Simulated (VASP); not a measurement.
# BaWO4 (I4_1/a) in VASP: single point with PBEsol

Aim: the single point of BaWO4 with PBEsol.

All numbers are computed with VASP 6.6.1; they aren't measurements. Logs are shortened: lines on timing, memory, paths and dates and some standing lists are left out, and cuts for length are marked.

### 1 The cell of the first run

Symmetry: I4_1/a, No. 88, tetragonal system. Conventional cell: a = 5.606 Å, b = 5.606 Å, c = 12.553 Å, α = 90.00°, β = 90.00°, γ = 90.00°. Within 3.6 Å of Ba (site symmetry -4) lie 8 O at 2.71 to 2.76 Å. W (site symmetry -4) has 4 O at 1.79 Å within 2.4 Å. O (site symmetry 1) has 1 W at 1.79 Å within 2.4 Å.

### 2 Single point, PBEsol

INCAR

```
ALGO = Normal
EDIFF = 1E-6
ENCUT = 520
GGA = PS
ISIF = 2
ISMEAR = 0
LASPH = True
LCHARG = False
LREAL = False
LWAVE = False
NBANDS = 60
NELM = 100
PREC = Accurate
SIGMA = 0.01
```

KPOINTS

```
k-points
0
Gamma
  6 6 6
```

POSCAR

```
BaWO4
1.0
   -2.8031530610      2.8031530610      6.2765646350
    2.8031530610     -2.8031530610      6.2765646350
    2.8031530610      2.8031530610     -6.2765646350
Ba W O
2 2 8
Direct
    0.2500000000      0.7500000000      0.5000000000
    0.5000000000      0.5000000000      0.0000000000
    0.7500000000      0.2500000000      0.5000000000
    0.0000000000      0.0000000000      0.0000000000
    0.1517467695      0.0488464618      0.3595764147
    0.6892700471      0.7921703548      0.6404235853
    0.0607299529      0.4578296452      0.8595764147
    0.5421703548      0.4017467695      0.6029003077
    0.2078296452      0.8482532305      0.8970996923
    0.9511535382      0.3107299529      0.1029003077
    0.7988464618      0.9392700471      0.3970996923
    0.5982532305      0.2011535382      0.1404235853
```

Potentials or basis: VASP PAW PBE potentials, release 64 (Ba_sv, W_sv, O).

Run with:

```
> cat potpaw_PBE.64/Ba_sv/POTCAR potpaw_PBE.64/W_sv/POTCAR potpaw_PBE.64/O/POTCAR > POTCAR
> mpirun -np 1 vasp_std > vasp.out
```

OUTCAR:

```text
EDIFF = 1E-6
   ENCUT = 520
   GGA = PS
   ISIF = 2
   ISMEAR = 0
   LASPH = True
   LREAL = False
   NELM = 100
   PREC = Accurate

 ion  position               nearest neighbor table
   1  0.250  0.750  0.500-   5 2.71  10 2.71   9 2.71   6 2.71   7 2.76   8 2.76  12 2.76  11 2.76
                             3 3.96   3 3.96   3 3.96   3 3.96   2 4.21   2 4.21   2 4.21   2 4.21
   2  0.500  0.500  0.000-  12 2.71  11 2.71   7 2.71   8 2.71   6 2.76   9 2.76   5 2.76  10 2.76
                             4 3.96   4 3.96   4 3.96   4 3.96   1 4.21   1 4.21   1 4.21   1 4.21
   3  0.750  0.250  0.500-   7 1.79   8 1.79  11 1.79  12 1.79   1 3.96   1 3.96   1 3.96   1 3.96

   4  0.000  0.000  0.000-   6 1.79   9 1.79  10 1.79   5 1.79   2 3.96   2 3.96   2 3.96   2 3.96

   5  0.152  0.049  0.360-   4 1.79   1 2.71   2 2.76
   6  0.689  0.792  0.640-   4 1.79   1 2.71   2 2.76
   7  0.061  0.458  0.860-   3 1.79   2 2.71   1 2.76
   8  0.542  0.402  0.603-   3 1.79   2 2.71   1 2.76
   9  0.208  0.848  0.897-   4 1.79   1 2.71   2 2.76
  10  0.951  0.311  0.103-   4 1.79   1 2.71   2 2.76
  11  0.799  0.939  0.397-   3 1.79   2 2.71   1 2.76
  12  0.598  0.201  0.140-   3 1.79   2 2.71   1 2.76

  LATTYP: Found a body centered tetragonal cell.
 ALAT       =     5.6063061220
 C/A-ratio  =     2.2391087816

  Lattice vectors:

 A1 = (  -2.8031530610,   2.8031530610,   6.2765646350)
 A2 = (   2.8031530610,  -2.8031530610,   6.2765646350)
 A3 = (   2.8031530610,   2.8031530610,  -6.2765646350)

Analysis of symmetry for initial positions (statically):
=====================================================================
 Subroutine PRICEL returns:
 Original cell was already a primitive cell.

 Routine SETGRP: Setting up the symmetry group for a
 body centered tetragonal supercell.

 Subroutine GETGRP returns: Found  8 space group operations
 (whereof  4 operations were pure point group operations)
 out of a pool of 16 trial point group operations.

The static configuration has the point symmetry S_4 .
 The point group associated with its full space group is C_4h.

Analysis of symmetry for dynamics (positions and initial velocities):
=====================================================================
 Subroutine PRICEL returns:
 Original cell was already a primitive cell.

 Routine SETGRP: Setting up the symmetry group for a
 body centered tetragonal supercell.

 Subroutine GETGRP returns: Found  8 space group operations
 (whereof  4 operations were pure point group operations)
 out of a pool of 16 trial point group operations.

The dynamic configuration has the point symmetry S_4 .
 The point group associated with its full space group is C_4h.

 Subroutine INISYM returns: Found  8 space group operations
 (whereof  4 operations are pure point group operations),
 and found     1 'primitive' translations

----------------------------------------------------------------------------------------

                                     Primitive cell

  volume of cell :     197.2766

  direct lattice vectors                    reciprocal lattice vectors
    -2.803153061  2.803153061  6.276564635     0.000000000  0.178370567  0.079661412
     2.803153061 -2.803153061  6.276564635     0.178370567  0.000000000  0.079661412
     2.803153061  2.803153061 -6.276564635     0.178370567  0.178370567  0.000000000

  length of vectors
     7.423651243  7.423651243  7.423651243     0.195350965  0.195350965  0.252254075

  position of ions in fractional coordinates (direct lattice)
     0.250000000  0.750000000  0.500000000
     0.500000000  0.500000000  0.000000000
     0.750000000  0.250000000  0.500000000
     0.000000000  0.000000000  0.000000000
     0.151746770  0.048846462  0.359576415
     0.689270047  0.792170355  0.640423585
     0.060729953  0.457829645  0.859576415
     0.542170355  0.401746770  0.602900308
     0.207829645  0.848253230  0.897099692
     0.951153538  0.310729953  0.102900308
     0.798846462  0.939270047  0.397099692
     0.598253230  0.201153538  0.140423585

  ion indices of the primitive-cell ions
   primitive index   ion index
                 1           1
                 2           2
                 3           3
                 4           4
                 5           5
                 6           6
                 7           7
                 8           8
                 9           9
                10          10
                11          11
                12          12

----------------------------------------------------------------------------------------

 KPOINTS: k-points

Automatic generation of k-mesh.
 Grid dimensions read from file:
 generate k-points for:    6    6    6

 Generating k-lattice:

  Cartesian coordinates                     Fractional coordinates (reciprocal lattice)
     0.000000000  0.029728428  0.013276902     0.166666667  0.000000000  0.000000000
     0.029728428  0.000000000  0.013276902     0.000000000  0.166666667  0.000000000
     0.029728428  0.029728428  0.000000000     0.000000000  0.000000000  0.166666667

  Length of vectors
     0.032558494  0.032558494  0.042042346

  Shift w.r.t. Gamma in fractional coordinates (k-lattice)
     0.000000000  0.000000000  0.000000000

 Subroutine IBZKPT returns following result:
 ===========================================

 Found     36 irreducible k-points:

 Following reciprocal coordinates:
            Coordinates               Weight
  0.000000  0.000000  0.000000      1.000000
  0.166667  0.000000  0.000000      8.000000
  0.333333 -0.000000  0.000000      8.000000
  0.500000  0.000000 -0.000000      4.000000
  0.166667  0.166667  0.000000      8.000000
  0.333333  0.166667  0.000000      8.000000
[... 16 lines left out ...]
  0.333333 -0.333333  0.166667      4.000000
 -0.166667  0.333333  0.166667      8.000000
 [... further k-points ...]
   k-points           NKPTS =     36   k-points in BZ     NKDIM =     36   number of bands    NBANDS=     60
   number of dos      NEDOS =    301   number of ions     NIONS =     12
   total plane-waves  NPLWV = 175616
   dimension x,y,z NGX =    56 NGY =   56 NGZ =   56
   dimension x,y,z NGXF=   112 NGYF=  112 NGZF=  112
   ions per type =               2   2   8
   NGX,Y,Z   is equivalent  to a cutoff of  12.54, 12.54, 12.54 a.u.
   NGXF,Y,Z  is equivalent  to a cutoff of  25.08, 25.08, 25.08 a.u.
 SYSTEM =  unknown system
   PREC   = accura    normal or accurate (medium, high low for compatibility)
   ISTART =      0    job   : 0-new  1-cont  2-samecut
   ICHARG =      2    charge: 1-file 2-atom 10-const
   ISPIN  =      1    spin polarized calculation?
   LNONCOLLINEAR =      F non collinear calculations
   LSORBIT =      F    spin-orbit coupling
   LASPH  =      T    aspherical Exc in radial PAW
   ENCUT  =  520.0 eV  38.22 Ry    6.18 a.u.  13.80 13.80 13.80*2*pi/ulx,y,z
   NELM   =    100;   NELMIN=  2; NELMDL= -5     # of ELM steps
   EDIFF  = 0.1E-05   stopping-criterion for ELM
   LREAL  =      F    real-space projection
   EDIFFG = 0.1E-04   stopping-criterion for IOM
   NSW    =      0    number of steps for IOM
   IBRION =     -1    ionic relax: 0-MD 1-quasi-New 2-CG
   NFREE  =      0    steps in history (QN), initial steepest desc. (CG)
   ISIF   =      2    stress and relaxation
   ISYM   =      2    0-nonsym 1-usesym 2-fastsym
   POTIM  = 0.5000    time-step for ionic-motion
   TEBEG  =    0.0;   TEEND  =   0.0 temperature during run
   PSTRESS=    0.0 pullay stress
   NELECT =      96.0000    total number of electrons
   NUPDOWN=      -1.0000    fix difference up-down
   EMIN   =  10.00;   EMAX   =-10.00  energy-range for DOS
   EFERMI =   0.00;   METHOD = LEGACY
   ISMEAR =     0;   SIGMA  =   0.01  broadening in eV -4-tet -1-fermi 0-gaus
   EFERMI_NEDOS =   21; number of points for ismear=-14 and -15
   IALGO  =     38    algorithm
   IMIX   =      4    mixing-type and parameters
     AMIX     =   0.40;   BMIX     =  1.00
     AMIX_MAG =   1.60;   BMIX_MAG =  1.00
  volume/ion in A,a.u.               =      16.44       110.94
  Fermi-wavevector in a.u.,A,eV,Ry     =   1.287676  2.433355 22.559959  1.658110
  Thomas-Fermi vector in A             =   2.419676
   LORBIT       =      0    0 simple, 1 ext, 2 COOP (PROOUT), +10 PAW based schemes
   GGA     = PS    functional components
   LHFCALC =     F    Hartree Fock is set to
   AEXX    =    0.0000 exact exchange contribution
   IVDW    =     0    specifies the selected vdW correction
   LEPSILON=     F    determine dielectric tensor
   LRPA    =     F    only Hartree local field effects (RPA)
 non-spin polarized calculation
 Gauss-broadening in eV      SIGMA  =   0.01
  energy-cutoff  :      520.00
  volume of cell :      197.28
 maximum number of plane-waves:      5331
   NGX = 27   NGY = 27   NGZ = 27

 number of electron      95.9999996 magnetization

 Free energy of the ion-electron system (eV)
  ---------------------------------------------------
  ext. energy  EPLUGINS =         0.00000000
  ---------------------------------------------------
  free energy    TOTEN  =      -105.11542991 eV

  energy without entropy =     -105.11542991  energy(sigma->0) =     -105.11542991

 E-fermi :   0.7857     XC(G=0):  -9.9504

 val. band max:        0.7207716880   @ k =   0.0000   0.0000   0.0000
 cond. band min:       5.4062121896   @ k =   0.5000   0.5000   0.5000
 fundamental gap:      4.6854405016
 Fermi energy:         0.7857408141

 k-point     1 :       0.0000    0.0000    0.0000
  band No.  band energies     occupation
      1     -72.4033      2.00000
      2     -72.4032      2.00000
      3     -36.8618      2.00000
      4     -36.8618      2.00000
      5     -36.8599      2.00000
      6     -36.8599      2.00000
[... 1501 lines left out ...]
     59       7.9782      0.00000
     60       8.1404      0.00000

 [... further k-points ...]

------------------------ aborting loop because EDIFF is reached ----------------------------------------

  FORCE on cell =-STRESS in cart. coord.  units (eV):
  Direction    XX          YY          ZZ          XY          YZ          ZX
  --------------------------------------------------------------------------------------
  -------------------------------------------------------------------------------------
  Total        2.7756424      2.7756424      2.7535281      0.0000001      0.0000000      0.0000000
  in kB       22.5423130     22.5423130     22.3627123      0.0000010      0.0000000      0.0000000
  external PRESSURE =      22.4824461 kB  Pullay stress =       0.0000000 kB

 VOLUME and BASIS-vectors are now :
 -----------------------------------------------------------------------------
  energy-cutoff  :      520.00
  volume of cell :      197.28
      direct lattice vectors                 reciprocal lattice vectors
    -2.803153061  2.803153061  6.276564635     0.000000000  0.178370567  0.079661412
     2.803153061 -2.803153061  6.276564635     0.178370567  0.000000000  0.079661412
     2.803153061  2.803153061 -6.276564635     0.178370567  0.178370567  0.000000000

 POSITION                                       TOTAL-FORCE (eV/Angst)
 -----------------------------------------------------------------------------------
      2.80315     -0.00000      3.13828        -0.000000     -0.000000      0.000000
      0.00000      0.00000      6.27656        -0.000000     -0.000000      0.000000
     -0.00000      2.80315      3.13828        -0.000000     -0.000000      0.000000
      0.00000      0.00000      0.00000        -0.000000     -0.000000      0.000000
      0.71950      1.29639     -0.99787         0.147632      0.245412     -0.205558
      2.08365      1.50676      5.27870        -0.147632     -0.245412     -0.205558
      3.52266      1.29639     -2.14041         0.147632      0.245412      0.205558
      1.29639      2.08365      2.14041         0.245412     -0.147632     -0.205558
      4.30991      0.71950      0.99787        -0.245412      0.147632      0.205558
     -1.50676      2.08365      7.27443         0.245412     -0.147632      0.205558
      1.50676      0.71950      8.41698        -0.245412      0.147632     -0.205558
     -0.71950      1.50676      4.13615        -0.147632     -0.245412      0.205558
 -----------------------------------------------------------------------------------
    total drift:                               -0.000000     -0.000000     -0.000000

  FREE ENERGIE OF THE ION-ELECTRON SYSTEM (eV)
  ---------------------------------------------------
  free  energy   TOTEN  =      -105.1154299094 eV

  energy  without entropy=     -105.1154299094  energy(sigma->0) =     -105.11542991
```

Run time: 11 min. Hardware: 1 thread of Intel Xeon Platinum 8259CL at 2.50GHz (Skylake/Cascade Lake), shared host; peak memory 0.65 GiB.

What came out:

```
Free energy            : -105.1154 eV
Pressure               : 2.2 GPa
Largest force          : 0.353 eV/Å
Band gap on the k mesh : 4.69 eV (least direct gap 4.73 eV)
```

Forces in eV/Å, atoms in the order of the input:
```
Ba   0.000  0.000  0.000
Ba   0.000  0.000  0.000
W    0.000  0.000  0.000
W    0.000  0.000  0.000
O    0.148  0.245 -0.206
O   -0.148 -0.245 -0.206
O    0.148  0.245  0.206
O    0.245 -0.148 -0.206
O   -0.245  0.148  0.206
O    0.245 -0.148  0.206
O   -0.245  0.148 -0.206
O   -0.148 -0.245  0.206
```

Caveat: the PAW data sets were made with another functional, which shifts forces and pressure a little; spin-orbit coupling is left out, which moves the levels of the heavy elements.
